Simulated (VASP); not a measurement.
# RbCaH3 (Pm-3m) in VASP: single point with r2SCAN

Aim: the single point of RbCaH3 with r2SCAN.

All numbers are computed with VASP 6.6.1; they aren't measurements. Logs are shortened: lines on timing, memory, paths and dates and some standing lists are left out, and cuts for length are marked.

### Step 1. The cell of the first run

It takes space group Pm-3m (No. 221, cubic). The conventional cell has a = 4.547 Å, b = 4.547 Å, c = 4.547 Å, α = 90.00°, β = 90.00°, γ = 90.00°. Within 4.2 Å of Rb (site symmetry m-3m) lie 12 H at 3.22 Å and 8 Ca at 3.94 Å. Within 3.0 Å of Ca (site symmetry m-3m) lie 6 H at 2.27 Å. Within 3.0 Å of H (site symmetry 4/mmm) lie 2 Ca at 2.27 Å.

### Step 2. Single point, r2SCAN

POSCAR reads:

```
RbCaH3
1.0
    4.5470000000      0.0000000000      0.0000000000
    0.0000000000      4.5470000000      0.0000000000
    0.0000000000      0.0000000000      4.5470000000
Rb Ca H
1 1 3
Direct
    0.0000000000      0.0000000000      0.0000000000
    0.5000000000      0.5000000000      0.5000000000
    0.0000000000      0.5000000000      0.5000000000
    0.5000000000      0.0000000000      0.5000000000
    0.5000000000      0.5000000000      0.0000000000
```

INCAR.step1 reads:

```
SYSTEM = RbCaH3
ALGO = Normal
EDIFF = 1E-4
ENCUT = 520
GGA = PE
ISMEAR = 0
LASPH = .TRUE.
LCHARG = .FALSE.
LREAL = .FALSE.
LWAVE = .TRUE.
NBANDS = 19
NELM = 80
PREC = Accurate
SIGMA = 0.05
```

INCAR.step2 reads:

```
SYSTEM = RbCaH3
ALGO = Normal
EDIFF = 1E-6
ENCUT = 520
ISIF = 2
ISMEAR = 0
ISTART = 1
LASPH = .TRUE.
LCHARG = .TRUE.
LELF = .TRUE.
LMIXTAU = .TRUE.
LREAL = .FALSE.
LVHAR = .TRUE.
LWAVE = .FALSE.
METAGGA = R2SCAN
NBANDS = 19
NELM = 80
PREC = Accurate
SIGMA = 0.05
```

KPOINTS reads:

```
k-points
0
G
  6 6 6
  0 0 0
```

Potentials or basis: VASP PAW PBE potentials, release 64 (Rb_sv, Ca_sv, H).

On the command line:

```bash
$ cat potpaw_PBE.64/Rb_sv/POTCAR potpaw_PBE.64/Ca_sv/POTCAR potpaw_PBE.64/H/POTCAR > POTCAR
$ cp INCAR.step1 INCAR
$ mpirun -np 1 vasp_std > vasp.out
$ cp INCAR.step2 INCAR
$ mpirun -np 1 vasp_std > vasp.out
```

OUTCAR:

```text
SYSTEM = RbCaH3
   EDIFF = 1E-6
   ENCUT = 520
   ISIF = 2
   ISMEAR = 0
   ISTART = 1
   LASPH = .TRUE.
   LREAL = .FALSE.
   METAGGA = R2SCAN
   NELM = 80
   PREC = Accurate

 ion  position               nearest neighbor table
   1  0.000  0.000  0.000-   3 3.22   4 3.22   5 3.22   3 3.22   4 3.22   3 3.22   5 3.22   3 3.22
                             4 3.22   5 3.22   4 3.22   5 3.22   2 3.94   2 3.94   2 3.94   2 3.94
   2  0.500  0.500  0.500-   1 3.94   1 3.94   1 3.94   1 3.94   1 3.94   1 3.94   1 3.94   1 3.94

   3  0.000  0.500  0.500-   1 3.22   1 3.22   1 3.22   1 3.22
   4  0.500  0.000  0.500-   1 3.22   1 3.22   1 3.22   1 3.22
   5  0.500  0.500  0.000-   1 3.22   1 3.22   1 3.22   1 3.22

  LATTYP: Found a simple cubic cell.
 ALAT       =     4.5470000000

  Lattice vectors:

 A1 = (   4.5470000000,   0.0000000000,   0.0000000000)
 A2 = (   0.0000000000,   4.5470000000,   0.0000000000)
 A3 = (   0.0000000000,   0.0000000000,   4.5470000000)

Analysis of symmetry for initial positions (statically):
=====================================================================
 Subroutine PRICEL returns:
 Original cell was already a primitive cell.

 Routine SETGRP: Setting up the symmetry group for a
 simple cubic supercell.

 Subroutine GETGRP returns: Found 48 space group operations
 (whereof 48 operations were pure point group operations)
 out of a pool of 48 trial point group operations.

The static configuration has the point symmetry O_h .

Analysis of symmetry for dynamics (positions and initial velocities):
=====================================================================
 Subroutine PRICEL returns:
 Original cell was already a primitive cell.

 Routine SETGRP: Setting up the symmetry group for a
 simple cubic supercell.

 Subroutine GETGRP returns: Found 48 space group operations
 (whereof 48 operations were pure point group operations)
 out of a pool of 48 trial point group operations.

The dynamic configuration has the point symmetry O_h .

 Subroutine INISYM returns: Found 48 space group operations
 (whereof 48 operations are pure point group operations),
 and found     1 'primitive' translations

----------------------------------------------------------------------------------------

                                     Primitive cell

  volume of cell :      94.0102

  direct lattice vectors                    reciprocal lattice vectors
     4.547000000  0.000000000  0.000000000     0.219925225  0.000000000  0.000000000
     0.000000000  4.547000000  0.000000000     0.000000000  0.219925225  0.000000000
     0.000000000  0.000000000  4.547000000     0.000000000  0.000000000  0.219925225

  length of vectors
     4.547000000  4.547000000  4.547000000     0.219925225  0.219925225  0.219925225

  position of ions in fractional coordinates (direct lattice)
     0.000000000  0.000000000  0.000000000
     0.500000000  0.500000000  0.500000000
     0.000000000  0.500000000  0.500000000
     0.500000000  0.000000000  0.500000000
     0.500000000  0.500000000  0.000000000

  ion indices of the primitive-cell ions
   primitive index   ion index
                 1           1
                 2           2
                 3           3
                 4           4
                 5           5

----------------------------------------------------------------------------------------

 KPOINTS: k-points

Automatic generation of k-mesh.
 Grid dimensions read from file:
 generate k-points for:    6    6    6

 Generating k-lattice:

  Cartesian coordinates                     Fractional coordinates (reciprocal lattice)
     0.036654204  0.000000000  0.000000000     0.166666667  0.000000000  0.000000000
     0.000000000  0.036654204  0.000000000     0.000000000  0.166666667  0.000000000
     0.000000000  0.000000000  0.036654204     0.000000000  0.000000000  0.166666667

  Length of vectors
     0.036654204  0.036654204  0.036654204

  Shift w.r.t. Gamma in fractional coordinates (k-lattice)
     0.000000000  0.000000000  0.000000000

 Subroutine IBZKPT returns following result:
 ===========================================

 Found     20 irreducible k-points:

 Following reciprocal coordinates:
            Coordinates               Weight
  0.000000  0.000000  0.000000      1.000000
  0.166667  0.000000  0.000000      6.000000
  0.333333  0.000000  0.000000      6.000000
  0.500000  0.000000  0.000000      3.000000
  0.166667  0.166667  0.000000     12.000000
  0.333333  0.166667  0.000000     24.000000
[... 12 lines left out ...]
  0.500000  0.500000  0.333333      6.000000
  0.500000  0.500000  0.500000      1.000000
   k-points           NKPTS =     20   k-points in BZ     NKDIM =     20   number of bands    NBANDS=     19
   number of dos      NEDOS =    301   number of ions     NIONS =      5
   total plane-waves  NPLWV =  46656
   dimension x,y,z NGX =    36 NGY =   36 NGZ =   36
   dimension x,y,z NGXF=    72 NGYF=   72 NGZF=   72
   ions per type =               1   1   3
   NGX,Y,Z   is equivalent  to a cutoff of  13.16, 13.16, 13.16 a.u.
   NGXF,Y,Z  is equivalent  to a cutoff of  26.32, 26.32, 26.32 a.u.
 SYSTEM =  RbCaH3
   PREC   = accura    normal or accurate (medium, high low for compatibility)
   ISTART =      1    job   : 0-new  1-cont  2-samecut
   ICHARG =      0    charge: 1-file 2-atom 10-const
   ISPIN  =      1    spin polarized calculation?
   LNONCOLLINEAR =      F non collinear calculations
   LSORBIT =      F    spin-orbit coupling
   LASPH  =      T    aspherical Exc in radial PAW
   ENCUT  =  520.0 eV  38.22 Ry    6.18 a.u.   8.45  8.45  8.45*2*pi/ulx,y,z
   NELM   =     80;   NELMIN=  2; NELMDL=  0     # of ELM steps
   EDIFF  = 0.1E-05   stopping-criterion for ELM
   LREAL  =      F    real-space projection
   EDIFFG = 0.1E-04   stopping-criterion for IOM
   NSW    =      0    number of steps for IOM
   IBRION =     -1    ionic relax: 0-MD 1-quasi-New 2-CG
   NFREE  =      0    steps in history (QN), initial steepest desc. (CG)
   ISIF   =      2    stress and relaxation
   ISYM   =      2    0-nonsym 1-usesym 2-fastsym
   POTIM  = 0.5000    time-step for ionic-motion
   TEBEG  =    0.0;   TEEND  =   0.0 temperature during run
   PSTRESS=    0.0 pullay stress
   NELECT =      22.0000    total number of electrons
   NUPDOWN=      -1.0000    fix difference up-down
   EMIN   =  10.00;   EMAX   =-10.00  energy-range for DOS
   EFERMI =   0.00;   METHOD = LEGACY
   ISMEAR =     0;   SIGMA  =   0.05  broadening in eV -4-tet -1-fermi 0-gaus
   EFERMI_NEDOS =   21; number of points for ismear=-14 and -15
   IALGO  =     38    algorithm
   IMIX   =      4    mixing-type and parameters
     AMIX     =   0.40;   BMIX     =  1.00
     AMIX_MAG =   1.60;   BMIX_MAG =  1.00
  volume/ion in A,a.u.               =      18.80       126.88
  Fermi-wavevector in a.u.,A,eV,Ry     =   1.008844  1.906439 13.847556  1.017767
  Thomas-Fermi vector in A             =   2.141736
   LORBIT       =      0    0 simple, 1 ext, 2 COOP (PROOUT), +10 PAW based schemes
   METAGGA = R2SCAN    functional components
   LHFCALC =     F    Hartree Fock is set to
   AEXX    =    0.0000 exact exchange contribution
   IVDW    =     0    specifies the selected vdW correction
   LEPSILON=     F    determine dielectric tensor
   LRPA    =     F    only Hartree local field effects (RPA)
 non-spin polarized calculation
 Gauss-broadening in eV      SIGMA  =   0.05
  energy-cutoff  :      520.00
  volume of cell :       94.01
 maximum number of plane-waves:      2560
 NGX is ok and might be reduce to    36
   NGX = 17   NGY = 17   NGZ = 17

 number of electron      22.0000000 magnetization

 Free energy of the ion-electron system (eV)
  ---------------------------------------------------
  ext. energy  EPLUGINS =         0.00000000
  ---------------------------------------------------
  free energy    TOTEN  =       -33.78757197 eV

  energy without entropy =      -33.78757197  energy(sigma->0) =      -33.78757197

 E-fermi :  -1.2136     XC(G=0):  -8.1006

 val. band max:       -1.5812375115   @ k =   0.5000   0.5000   0.0000
 cond. band min:       2.1974770509   @ k =   0.5000   0.5000   0.0000
 fundamental gap:      3.7787145623
 Fermi energy:        -1.2136212446

 k-point     1 :       0.0000    0.0000    0.0000
  band No.  band energies     occupation
      1     -41.5274      2.00000
      2     -27.6935      2.00000
      3     -21.6598      2.00000
      4     -21.6598      2.00000
      5     -21.6598      2.00000
      6     -11.2050      2.00000
[... 11 lines left out ...]
     18       6.5846      0.00000
     19       6.5846      0.00000

 k-point     2 :       0.1667    0.0000    0.0000
  band No.  band energies     occupation
      1     -41.5272      2.00000
      2     -27.6920      2.00000
      3     -21.6677      2.00000
      4     -21.6594      2.00000
      5     -21.6594      2.00000
      6     -11.2534      2.00000
[... 11 lines left out ...]
     18       6.2548      0.00000
     19       7.0611      0.00000

 k-point     3 :       0.3333    0.0000    0.0000
  band No.  band energies     occupation
      1     -41.5267      2.00000
      2     -27.6892      2.00000
      3     -21.6833      2.00000
      4     -21.6586      2.00000
      5     -21.6586      2.00000
      6     -11.3470      2.00000
[... 11 lines left out ...]
     18       5.7761      0.00000
     19       6.7323      0.00000

 k-point     4 :       0.5000    0.0000    0.0000
  band No.  band energies     occupation
      1     -41.5265      2.00000
      2     -27.6878      2.00000
      3     -21.6910      2.00000
      4     -21.6583      2.00000
      5     -21.6583      2.00000
      6     -11.3923      2.00000
[... 319 lines left out ...]
     18       7.8473      0.00000
     19       7.9185      0.00000

 k-point    19 :       0.5000    0.5000    0.3333
  band No.  band energies     occupation
      1     -41.5248      2.00000
      2     -27.6775      2.00000
      3     -21.6892      2.00000
      4     -21.6892      2.00000
      5     -21.6808      2.00000
      6     -11.3256      2.00000
[... 11 lines left out ...]
     18       8.1306      0.00000
     19       8.5928      0.00000

 k-point    20 :       0.5000    0.5000    0.5000
  band No.  band energies     occupation
      1     -41.5246      2.00000
      2     -27.6760      2.00000
      3     -21.6887      2.00000
      4     -21.6887      2.00000
      5     -21.6887      2.00000
      6     -11.3192      2.00000
[... 11 lines left out ...]
     18       8.7725      0.00000
     19       8.7941      0.00000

------------------------ aborting loop because EDIFF is reached ----------------------------------------

  FORCE on cell =-STRESS in cart. coord.  units (eV):
  Direction    XX          YY          ZZ          XY          YZ          ZX
  --------------------------------------------------------------------------------------
  -------------------------------------------------------------------------------------
  Total       -0.2697503     -0.2697503     -0.2697503      0.0000000      0.0000000      0.0000000
  in kB       -4.5972450     -4.5972450     -4.5972450      0.0000000      0.0000000      0.0000000
  external PRESSURE =      -4.5972450 kB  Pullay stress =       0.0000000 kB

 VOLUME and BASIS-vectors are now :
 -----------------------------------------------------------------------------
  energy-cutoff  :      520.00
  volume of cell :       94.01
      direct lattice vectors                 reciprocal lattice vectors
     4.547000000  0.000000000  0.000000000     0.219925225  0.000000000  0.000000000
     0.000000000  4.547000000  0.000000000     0.000000000  0.219925225  0.000000000
     0.000000000  0.000000000  4.547000000     0.000000000  0.000000000  0.219925225

 POSITION                                       TOTAL-FORCE (eV/Angst)
 -----------------------------------------------------------------------------------
      0.00000      0.00000      0.00000         0.000000      0.000000      0.000000
      2.27350      2.27350      2.27350         0.000000      0.000000      0.000000
      0.00000      2.27350      2.27350         0.000000      0.000000      0.000000
      2.27350      0.00000      2.27350         0.000000      0.000000      0.000000
      2.27350      2.27350      0.00000         0.000000      0.000000      0.000000
 -----------------------------------------------------------------------------------
    total drift:                                0.000000      0.000000      0.000000

  FREE ENERGIE OF THE ION-ELECTRON SYSTEM (eV)
  ---------------------------------------------------
  free  energy   TOTEN  =       -33.7875719724 eV

  energy  without entropy=      -33.7875719724  energy(sigma->0) =      -33.78757197
```

It took 2.4 min on 1 thread of Intel Xeon 8259CL, shared host; peak memory 0.23 GiB.

What came out:

```
Free energy            : -33.7876 eV
Pressure               : -0.5 GPa
Band gap on the k mesh : 3.78 eV
```

Levels at points of the mesh, in eV from the valence-band top:
```csv
k point,band 7,band 8,band 9,band 10,band 11,band 12,band 13,band 14,band 15,band 16
"(0.00, 0.00, 0.00)",-9.62,-9.62,-2.65,-0.33,-0.33,6.87,6.87,6.87,8.13,8.13
"(0.50, 0.00, 0.00)",-9.61,-9.61,-1.45,-0.62,-0.11,6.33,6.33,6.50,6.91,7.16
"(0.50, 0.50, 0.00)",-9.76,-9.60,-1.08,0.00,0.00,3.78,5.71,5.71,6.50,7.09
"(0.50, 0.50, 0.50)",-9.74,-9.74,-0.18,-0.18,-0.18,5.03,5.03,5.03,6.57,7.14
```

Caveat: the PAW data sets were made with another functional, which shifts forces and pressure a little.
